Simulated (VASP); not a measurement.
# NiS: what each functional gives, and what it costs

Aim: the band gap of NiS at many levels of theory on one cell, with the cost of each. The levels: LDA, PBEsol, r2SCAN, TB-mBJ, TPSS, SCAN, HSE06 and HSEsol. The start is a cell from a database of measured crystal structures.

Calculated with VASP 6.6.1; PBEsol, DFT+U (Ni d 4 eV), spin-polarised from a ferromagnetic start; plane waves and PAW (Ni, S), in the first sound run; inputs show where later runs differ.

The database entry behind the starting cell differs from later determinations by our own check (about 0.4 % short), so it need not match the best structure at ambient conditions.

## Step 1: The starting structure

It takes space group P6_3/mmc (No. 194, hexagonal). Conventional cell: a = 3.425 Å, b = 3.425 Å, c = 5.340 Å, α = 90.00°, β = 90.00°, γ = 120.00°. Nearest to Ni lie 6 S at 2.39 Å and 2 Ni at 2.67 Å. Nearest to S lie 6 Ni at 2.39 Å. Farther neighbours and most contacts between anions are not listed.

## Step 2: Magnetic order: ferromagnetic

The properties of a magnet depend on its order, so a few collinear patterns are compared first on the cell as listed, beginning with all moments parallel. PBEsol restores the gradient expansion of exchange and is tuned for the cells of solids. A Hubbard U penalises fractional filling of the localised shell, which semilocal functionals favour.

File INCAR:

```
SYSTEM = NiS
PREC = Accurate
ENCUT = 400
EDIFF = 1E-06
NELM = 100
ISMEAR = -1
SIGMA = 0.05
LREAL = .FALSE.
ALGO = Normal
GGA = PS
NBANDS = 26
ISPIN = 2
MAGMOM = 1 1 0 0
LDAU = .TRUE.
LDAUTYPE = 2
LDAUL = 2 -1
LDAUU = 4 0
LDAUJ = 0 0
LDAUPRINT = 1
LASPH = .TRUE.
LMAXMIX = 4
LORBIT = 11
LWAVE = .FALSE.
LCHARG = .FALSE.
KPAR = 8
ISIF = 2
```

File POSCAR:

```
NiS
1.0
    3.4250000000      0.0000000000      0.0000000000
   -1.7125000000      2.9661370080      0.0000000000
    0.0000000000      0.0000000000      5.3400000000
Ni S
2 2
Direct
    0.0000000000      0.0000000000      0.0000000000
    0.0000000000      0.0000000000      0.5000000000
    0.3333333333      0.6666666667      0.2500000000
    0.6666666667      0.3333333333      0.7500000000
```

File KPOINTS:

```
Automatic mesh
0
Gamma
8 8 4
0 0 0
```

The projector-augmented-wave data sets are Ni and S (PBE family, release 64).

Run with:

```console
$ mpirun -np 8 vasp_std
```

The log of the run:

```text
[banner, memory and clock lines left out]
running    8 mpi-ranks, on    1 nodes
 distrk:  each k-point on    1 cores,    8 groups
 distr:  one band on    1 cores,    1 groups

 POSCAR found type information on POSCAR NiS
 POSCAR found :  2 types and       4 ions
|                                                                             |
|           W    W    AA    RRRRR   N    N  II  N    N   GGGG   !!!           |
|           W    W   A  A   R    R  NN   N  II  NN   N  G    G  !!!           |
|           W    W  A    A  R    R  N N  N  II  N N  N  G       !!!           |
|           W WW W  AAAAAA  RRRRR   N  N N  II  N  N N  G  GGG   !            |
|           WW  WW  A    A  R   R   N   NN  II  N   NN  G    G                |
|           W    W  A    A  R    R  N    N  II  N    N   GGGG   !!!           |
|                                                                             |
|     For optimal performance we recommend to set                             |
|       NCORE = 2 up to number-of-cores-per-socket                            |
|     NCORE specifies how many cores store one orbital (NPAR=cpu/NCORE).      |
|     This setting can greatly improve the performance of VASP for DFT.       |
|     The default, NCORE=1 might be grossly inefficient on modern             |
|     multi-core architectures or massively parallel machines. Do your        |
|     Unfortunately you need to use the default for GW and RPA                |
|     calculations (for HF NCORE is supported but not extensively tested      |
|     yet).                                                                   |
|                                                                             |

|                                                                             |
|               ----> ADVICE to this user running VASP <----                  |
|                                                                             |
|     You enforced a specific xc type in the INCAR file but a different       |
|     [... a line on the potential file left out ...]
|     I HOPE YOU KNOW WHAT YOU ARE DOING!                                     |
|                                                                             |

 LDA part: xc-table for (Slater+PW92), standard interpolation
 POSCAR, INCAR and KPOINTS ok, starting setup
 FFT: planning ... GRIDC
 FFT: planning ... GRID_SOFT
 FFT: planning ... GRID
 WAVECAR not read
 entering main loop
       N       E                     dE             d eps       ncg     rms          rms(c)
DAV:   1     0.193240077367E+03    0.19324E+03   -0.11986E+04  3184   0.117E+03
DAV:   2    -0.153070043820E+01   -0.19477E+03   -0.18092E+03  3226   0.269E+02
DAV:   3    -0.180255030213E+02   -0.16495E+02   -0.15851E+02  3788   0.899E+01
DAV:   4    -0.184590688601E+02   -0.43357E+00   -0.43192E+00  3678   0.143E+01
DAV:   5    -0.184703135291E+02   -0.11245E-01   -0.11241E-01  3864   0.241E+00    0.185E+01
DAV:   6    -0.196098489935E+02   -0.11395E+01   -0.14413E+01  3498   0.735E+01    0.182E+01
DAV:   7    -0.176303327197E+02    0.19795E+01   -0.59233E+00  3700   0.554E+01    0.677E+00
DAV:   8    -0.177616417091E+02   -0.13131E+00   -0.38826E-01  4048   0.507E+00    0.353E+00
DAV:   9    -0.177776500815E+02   -0.16008E-01   -0.33298E-02  4208   0.330E+00    0.179E+00
DAV:  10    -0.177923258222E+02   -0.14676E-01   -0.33959E-02  4954   0.335E+00    0.128E+00
DAV:  11    -0.178247200706E+02   -0.32394E-01   -0.57334E-02  5016   0.467E+00    0.151E+00
DAV:  12    -0.178261279339E+02   -0.14079E-02   -0.20212E-02  3276   0.104E+00    0.152E+00
DAV:  13    -0.178318288166E+02   -0.57009E-02   -0.17069E-03  4562   0.917E-01    0.154E+00
DAV:  14    -0.178328167539E+02   -0.98794E-03   -0.37970E-03  4720   0.945E-01    0.144E+00
DAV:  15    -0.178438851738E+02   -0.11068E-01   -0.24551E-02  4594   0.296E+00    0.200E+00
DAV:  16    -0.178542397048E+02   -0.10355E-01   -0.24959E-02  4760   0.227E+00    0.258E+00
DAV:  17    -0.178567883570E+02   -0.25487E-02   -0.58217E-03  4888   0.944E-01    0.269E+00
DAV:  18    -0.178559178068E+02    0.87055E-03   -0.67000E-04  3996   0.309E-01    0.260E+00
DAV:  19    -0.178554701074E+02    0.44770E-03   -0.10115E-04  3730   0.869E-02    0.252E+00
DAV:  20    -0.178549641985E+02    0.50591E-03   -0.93288E-04  4328   0.595E-01    0.223E+00
DAV:  21    -0.178552354072E+02   -0.27121E-03   -0.15940E-04  3264   0.113E-01    0.228E+00
DAV:  22    -0.178512537674E+02    0.39816E-02   -0.49364E-03  3684   0.448E-01    0.124E+00
DAV:  23    -0.178502234737E+02    0.10303E-02   -0.36068E-03  3664   0.317E-01    0.509E-01
DAV:  24    -0.178504354987E+02   -0.21203E-03   -0.24348E-04  3554   0.120E-01    0.602E-01
DAV:  25    -0.178505437256E+02   -0.10823E-03   -0.28662E-04  4426   0.312E-01    0.412E-01
DAV:  26    -0.178506999688E+02   -0.15624E-03   -0.37271E-04  4648   0.364E-01    0.271E-01
DAV:  27    -0.178508070055E+02   -0.10704E-03   -0.10184E-03  4510   0.566E-01    0.107E-01
DAV:  28    -0.178508411971E+02   -0.34192E-04   -0.25493E-04  3978   0.196E-01    0.862E-02
DAV:  29    -0.178508284245E+02    0.12773E-04   -0.12885E-05  4070   0.657E-02    0.542E-02
DAV:  30    -0.178508310899E+02   -0.26654E-05   -0.57956E-06  3448   0.343E-02    0.309E-02
DAV:  31    -0.178508429542E+02   -0.11864E-04   -0.33393E-05  4538   0.124E-01    0.499E-02
DAV:  32    -0.178508443040E+02   -0.13498E-05   -0.20566E-05  4612   0.421E-02    0.235E-02
DAV:  33    -0.178508446740E+02   -0.37004E-06   -0.17626E-06  1884   0.253E-02
   1 F= -.17850845E+02 E0= -.17839230E+02  d E =-.232289E-01  mag=     2.7992
```

The job ended after 31 s (8 MPI ranks of Intel Xeon Platinum 8488C (Sapphire Rapids), shared host; peak memory 1.7 GiB).

Lines that name or quote the potential files are left out of all logs, and their timing lines are given in words.

OUTCAR, selected parts (step 2):

```text
ion  position               nearest neighbor table
   1  0.000  0.000  0.000-   3 2.39   4 2.39   4 2.39   3 2.39   4 2.39   3 2.39   2 2.67   2 2.67

  LATTYP: Found a hexagonal cell.
 ALAT       =     3.4250000000
 C/A-ratio  =     1.5591240876

 Subroutine GETGRP returns: Found 24 space group operations
 (whereof 12 operations were pure point group operations)

The static configuration has the point symmetry D_3d.
 The point group associated with its full space group is D_6h.

 Found     30 irreducible k-points:

   k-points           NKPTS =     30   k-points in BZ     NKDIM =     30   number of bands    NBANDS=     26

   dimension x,y,z NGX =    24 NGY =   24 NGZ =   36
   dimension x,y,z NGXF=    48 NGYF=   48 NGZF=   72

   ENCUT  =  400.0 eV  29.40 Ry    5.42 a.u.   5.59  5.59  8.71*2*pi/ulx,y,z

   NELECT =      32.0000    total number of electrons

 k-points in reciprocal lattice and weights: Automatic mesh
   0.00000000  0.00000000  0.00000000       0.004
   0.12500000  0.00000000  0.00000000       0.023
   0.25000000  0.00000000  0.00000000       0.023
   0.37500000  0.00000000  0.00000000       0.023
   0.50000000  0.00000000  0.00000000       0.012
   0.12500000  0.12500000  0.00000000       0.023
   0.25000000  0.12500000  0.00000000       0.047
   0.37500000  0.12500000  0.00000000       0.047
   0.25000000  0.25000000  0.00000000       0.023
[...]
0.25000000  0.25000000  0.50000000       0.023
   0.37500000  0.25000000  0.50000000       0.023

atom =   1  type =  1  l = 2

 onsite density matrix

spin component  1

  0.9576  0.0000 -0.0000 -0.0035 -0.0000
  0.0000  0.9570 -0.0000  0.0000 -0.0035
 -0.0000 -0.0000  0.9561 -0.0000  0.0000
 -0.0035  0.0000 -0.0000  0.9570 -0.0000
 -0.0000 -0.0035  0.0000 -0.0000  0.9576

spin component  2

  0.7621 -0.0000 -0.0000  0.2425 -0.0000
 -0.0000  0.6026  0.0000  0.0000  0.2425
 -0.0000  0.0000  0.9443  0.0000  0.0000
  0.2425  0.0000  0.0000  0.6026  0.0000
 -0.0000  0.2425  0.0000  0.0000  0.7621

 occupancies and eigenvectors

  o =  0.4271  v =  0.0000  0.0000  0.0000  0.0000  0.0000 -0.5863  0.0000  0.0000  0.8101 -0.0000      0.0000  0.0000  0.0000  0.0000  0.0000  0.0000  0.0000  0.0000  0.0000  0.0000
  o =  0.4271  v =  0.0000  0.0000  0.0000  0.0000  0.0000 -0.0000 -0.8101 -0.0000  0.0000  0.5863      0.0000  0.0000  0.0000  0.0000  0.0000  0.0000  0.0000  0.0000  0.0000  0.0000
  o =  0.9376  v =  0.0000  0.0000  0.0000  0.0000  0.0000  0.8101  0.0000 -0.0000  0.5863  0.0000      0.0000  0.0000  0.0000  0.0000  0.0000  0.0000  0.0000  0.0000  0.0000  0.0000
  o =  0.9376  v =  0.0000  0.0000  0.0000  0.0000  0.0000 -0.0000  0.5863 -0.0000 -0.0000  0.8101      0.0000  0.0000  0.0000  0.0000  0.0000  0.0000  0.0000  0.0000  0.0000  0.0000
  o =  0.9443  v =  0.0000  0.0000  0.0000  0.0000  0.0000 -0.0000  0.0000  1.0000 -0.0000  0.0000      0.0000  0.0000  0.0000  0.0000  0.0000  0.0000  0.0000  0.0000  0.0000  0.0000
  o =  0.9538  v = -0.6770  0.0000 -0.0000 -0.7360  0.0000  0.0000  0.0000  0.0000  0.0000  0.0000      0.0000  0.0000  0.0000  0.0000  0.0000  0.0000  0.0000  0.0000  0.0000  0.0000
  o =  0.9538  v =  0.0000  0.7360 -0.0000  0.0000  0.6770  0.0000  0.0000  0.0000  0.0000  0.0000      0.0000  0.0000  0.0000  0.0000  0.0000  0.0000  0.0000  0.0000  0.0000  0.0000
  o =  0.9561  v =  0.0000 -0.0000 -1.0000  0.0000 -0.0000  0.0000  0.0000  0.0000  0.0000  0.0000      0.0000  0.0000  0.0000  0.0000  0.0000  0.0000  0.0000  0.0000  0.0000  0.0000
  o =  0.9608  v = -0.7360 -0.0000  0.0000  0.6770  0.0000  0.0000  0.0000  0.0000  0.0000  0.0000      0.0000  0.0000  0.0000  0.0000  0.0000  0.0000  0.0000  0.0000  0.0000  0.0000
  o =  0.9608  v =  0.0000 -0.6770  0.0000 -0.0000  0.7360  0.0000  0.0000  0.0000  0.0000  0.0000      0.0000  0.0000  0.0000  0.0000  0.0000  0.0000  0.0000  0.0000  0.0000  0.0000

atom =   2  type =  1  l = 2

 onsite density matrix

spin component  1

  0.9576 -0.0000 -0.0000  0.0035 -0.0000
 -0.0000  0.9570  0.0000  0.0000  0.0035
 -0.0000  0.0000  0.9561  0.0000  0.0000
  0.0035  0.0000  0.0000  0.9570  0.0000
 -0.0000  0.0035  0.0000  0.0000  0.9576

spin component  2

  0.7621  0.0000 -0.0000 -0.2425 -0.0000
  0.0000  0.6026 -0.0000  0.0000 -0.2425
 -0.0000 -0.0000  0.9443 -0.0000  0.0000
 -0.2425  0.0000 -0.0000  0.6026 -0.0000
 -0.0000 -0.2425  0.0000 -0.0000  0.7621

 occupancies and eigenvectors

  o =  0.4271  v =  0.0000  0.0000  0.0000  0.0000  0.0000 -0.5863  0.0000 -0.0000 -0.8101 -0.0000      0.0000  0.0000  0.0000  0.0000  0.0000  0.0000  0.0000  0.0000  0.0000  0.0000
  o =  0.4271  v =  0.0000  0.0000  0.0000  0.0000  0.0000  0.0000 -0.8101  0.0000  0.0000 -0.5863      0.0000  0.0000  0.0000  0.0000  0.0000  0.0000  0.0000  0.0000  0.0000  0.0000
  o =  0.9376  v =  0.0000  0.0000  0.0000  0.0000  0.0000 -0.8101 -0.0000  0.0000  0.5863  0.0000      0.0000  0.0000  0.0000  0.0000  0.0000  0.0000  0.0000  0.0000  0.0000  0.0000
  o =  0.9376  v =  0.0000  0.0000  0.0000  0.0000  0.0000  0.0000  0.5863  0.0000  0.0000 -0.8101      0.0000  0.0000  0.0000  0.0000  0.0000  0.0000  0.0000  0.0000  0.0000  0.0000
  o =  0.9443  v =  0.0000  0.0000  0.0000  0.0000  0.0000  0.0000 -0.0000  1.0000 -0.0000  0.0000      0.0000  0.0000  0.0000  0.0000  0.0000  0.0000  0.0000  0.0000  0.0000  0.0000
  o =  0.9538  v =  0.6770 -0.0000 -0.0000 -0.7360  0.0000  0.0000  0.0000  0.0000  0.0000  0.0000      0.0000  0.0000  0.0000  0.0000  0.0000  0.0000  0.0000  0.0000  0.0000  0.0000
  o =  0.9538  v =  0.0000  0.7360  0.0000 -0.0000 -0.6770  0.0000  0.0000  0.0000  0.0000  0.0000      0.0000  0.0000  0.0000  0.0000  0.0000  0.0000  0.0000  0.0000  0.0000  0.0000
  o =  0.9561  v =  0.0000  0.0000 -1.0000 -0.0000 -0.0000  0.0000  0.0000  0.0000  0.0000  0.0000      0.0000  0.0000  0.0000  0.0000  0.0000  0.0000  0.0000  0.0000  0.0000  0.0000
  o =  0.9608  v = -0.7360 -0.0000 -0.0000 -0.6770 -0.0000  0.0000  0.0000  0.0000  0.0000  0.0000      0.0000  0.0000  0.0000  0.0000  0.0000  0.0000  0.0000  0.0000  0.0000  0.0000
  o =  0.9608  v = -0.0000  0.6770  0.0000 -0.0000  0.7360  0.0000  0.0000  0.0000  0.0000  0.0000      0.0000  0.0000  0.0000  0.0000  0.0000  0.0000  0.0000  0.0000  0.0000  0.0000

 average (electrostatic) potential at core
       1 -82.9194       2 -82.9194       3 -83.8116       4 -83.8116

 E-fermi :   8.1522

 spin component 1
 k-point     1 :       0.0000    0.0000    0.0000
  band No.  band energies     occupation
    ...
     12       4.6584      1.00000
     13       5.9399      1.00000
     14       6.9415      1.00000
     15       6.9415      1.00000
     16       7.5554      0.99999
     17       8.7245      0.00001
     18       8.7245      0.00001
     19      12.0497      0.00000
     20      12.6271      0.00000
     21      15.1676      0.00000
    ...

 k-point     2 :       0.1250    0.0000    0.0000
  band No.  band energies     occupation
    ...
     13       5.9079      1.00000
     14       6.1214      1.00000
     15       6.7253      1.00000
     16       7.7608      0.99960
     17       7.9545      0.98117
     18       8.6802      0.00003
     19      12.9768      0.00000
     20      13.5259      0.00000
     21      14.8842      0.00000
     22      15.8779      0.00000
    ...

 k-point     3 :       0.2500    0.0000    0.0000
  band No.  band energies     occupation
    ...
     13       5.2606      1.00000
     14       5.7835      1.00000
     15       6.1015      1.00000
     16       6.6553      1.00000
     17       8.0171      0.93704
     18       8.7178      0.00001
     19      13.0815      0.00000
     20      14.2047      0.00000
     21      14.2137      0.00000
     22      15.8323      0.00000
    ...

 k-point     4 :       0.3750    0.0000    0.0000
  band No.  band energies     occupation
    ...
     13       4.8950      1.00000
     14       5.3231      1.00000
     15       5.4455      1.00000
     16       5.6663      1.00000
     17       7.8069      0.99900
     18       8.8206      0.00000
     19      12.6895      0.00000
     20      13.1567      0.00000
     21      13.3884      0.00000
     22      14.8502      0.00000
    ...

 k-point     5 :       0.5000    0.0000    0.0000
  band No.  band energies     occupation
    ...
     13       4.7122      1.00000
     14       4.8200      1.00000
     15       5.0606      1.00000
     16       5.4389      1.00000
     17       7.5661      0.99999
     18       8.8672      0.00000
     19      12.6331      0.00000
     20      12.9204      0.00000
     21      12.9804      0.00000
     22      14.5027      0.00000
    ...

 k-point     6 :       0.1250    0.1250    0.0000
  band No.  band energies     occupation
    ...
     14       5.8396      1.00000
     15       6.0843      1.00000
     16       7.7484      0.99969
     17       7.9794      0.96935
     18       8.0544      0.87590
     19      14.1298      0.00000
     20      14.2574      0.00000
     21      14.6744      0.00000
     22      14.9326      0.00000
     23      15.9967      0.00000
    ...

  Total       -1.0229419     -1.0229419     -0.9581594      0.0000000     -0.0000000      0.0000000
  in kB      -30.2112362    -30.2112362    -28.2979717      0.0000000     -0.0000000      0.0000000
  external PRESSURE =     -29.5734814 kB  Pullay stress =       0.0000000 kB

  energy-cutoff  :      400.00
  volume of cell :       54.25
      direct lattice vectors                 reciprocal lattice vectors
     3.425000000  0.000000000  0.000000000     0.291970803  0.168569422  0.000000000
    -1.712500000  2.966137008  0.000000000     0.000000000  0.337138843  0.000000000
     0.000000000  0.000000000  5.340000000     0.000000000  0.000000000  0.187265918

 POSITION                                       TOTAL-FORCE (eV/Angst)
 -----------------------------------------------------------------------------------
      0.00000      0.00000      0.00000        -0.000000      0.000000      0.000000
      0.00000      0.00000      2.67000        -0.000000      0.000000      0.000000
     -0.00000      1.97742      1.33500         0.000000      0.000000     -0.000000
      1.71250      0.98871      4.00500        -0.000000     -0.000000      0.000000
 -----------------------------------------------------------------------------------
    total drift:                               -0.000000      0.000000      0.000000

  FREE ENERGIE OF THE ION-ELECTRON SYSTEM (eV)
  ---------------------------------------------------
  free  energy   TOTEN  =       -17.8508446740 eV

  energy  without entropy=      -17.8276157339  energy(sigma->0) =      -17.83923020

 total charge
# of ion       s       p       d       tot
------------------------------------------
    1        0.381   0.458   8.430   9.268
    2        0.381   0.458   8.430   9.268
    3        1.328   2.342   0.000   3.670
    4        1.328   2.342   0.000   3.670
--------------------------------------------------
tot          3.416   5.600  16.859  25.875

 magnetization (x)
# of ion       s       p       d       tot
------------------------------------------
    1        0.014   0.023   1.112   1.149
    2        0.014   0.023   1.112   1.149
    3        0.036   0.138   0.000   0.174
    4        0.036   0.138   0.000   0.174
--------------------------------------------------
tot          0.100   0.322   2.224   2.646

[... 6 further parts left out ...]
```

The k-mesh is coarse for a metal. The PAW data sets were made with PBE, which is usual practice but a small mismatch for other functionals. At this level the cell is under a tension of 3.0 GPa, so at these settings it is away from equilibrium.

This step gave:

- SCF cycles: 33
- electrons: 32
- bands: 26
- irreducible k-points: 30
- symmetry operations: 24
- free energy (TOTEN): -17.85 eV
- energy at zero smearing: -17.84 eV
- Fermi energy: 8.152 eV
- pressure: -2.957 GPa
- moment of the cell, from the last line of the log: 2.799 μB
- metallic: yes

Spin moment in the PAW sphere by atom:

| atom | spin moment in the PAW sphere (μB) |
| --- | --- |
| Ni1 | 1.15 |
| Ni2 | 1.15 |
| S3 | 0.17 |
| S4 | 0.17 |

The run ends ferromagnetic with a largest moment of 1.15 μB, and the mesh shows no gap.

(Continued in part 2 of 9.)

[Lines on the potential files, build, host, timing and source positions are cut from VASP's logs without a mark.]

[Logs are printed without paths, hosts, clocks, repeated set-up lines and the standing remarks that a program may print on its own settings, such as how far it seeks lower states.]

[Hosts, paths, dates, database ids (printed as entryN), source tags and the programs' standing remarks are cut or masked in the printed files.]

[A measured line is paired with the nearest computed mode of its activity, which favours agreement.]

[In band tables of VASP the shares of atoms and orbitals are scaled to a sum of 1 inside the atoms' spheres.]
